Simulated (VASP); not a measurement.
Input of a VASP 6.6.1 run:

The input INCAR:

```
SYSTEM = Sn8Au7
PREC = Accurate ; ENCUT = 520
EDIFF = 1E-7 ; ISMEAR = 0
SIGMA = 0.1 ; LREAL = Auto
LASPH = .TRUE. ; NELM = 80
ALGO = Fast ; ISIF = 2
LWAVE = .FALSE. ; LCHARG = .FALSE.
GGA = PE ; NBANDS = 108
```

Contents of KPOINTS:

```
regular mesh
0
G
  2 2 3
  0 0 0
```

The input POSCAR:

```
Sn8Au7
1.0
    4.2908423200      7.4319569100      0.0000000000
   -4.2908423200      7.4319569100      0.0000000000
    0.0000000000      0.0000000000      5.4824140000
Au Sn
7 8
Direct
   -0.0009746172      0.5007853729     -0.2498486980
    0.0121883260      0.9942679937      0.0056020943
    0.0122570076      0.9942539410      0.4947282347
    0.4923494754      0.5139443030      0.0055940686
    0.4924022957      0.5140180981      0.4947198442
    0.4925053511      0.9941902977      0.0055893262
    0.4925176072      0.9941009421      0.4947152842
    0.1387354590      0.2215080182      0.2501113561
    0.3541702696      0.3231754229      0.7500181489
    0.1386243542      0.6404957443      0.2501166457
    0.3323740005      0.8341323592      0.7502155073
    0.6657038453      0.1674620456      0.2502286402
    0.8214005236      0.3232691917      0.7501368923
    0.7197494523      0.6403818190      0.2501016888
    0.8215248704      0.8559311685      0.7500991352
```

Potentials or basis: VASP PAW PBE potentials, release 64 (Au, Sn_d).

Command:

```console
$ cat potpaw_PBE.64/Au/POTCAR potpaw_PBE.64/Sn_d/POTCAR > POTCAR
$ mpirun -np 1 vasp_std > vasp.out
```

(1) What does it give for the largest force?

(2) What does it give for the band gap on the k mesh?

(3) What does it give for the pressure?

Answers

(1) 0.033 eV/Å.

(2) none (metal or under the smearing width).

(3) 4.6 GPa.

Caveat: the k mesh is coarse (spacing up to 0.42 Å⁻¹), so the values aren't converged.

Time and hardware: the PBE single point behind this (15 atoms in its input) needed 6.4 min (wall time) on one MPI rank of Intel Xeon Platinum 8488C (Sapphire Rapids). The host was shared with other jobs.
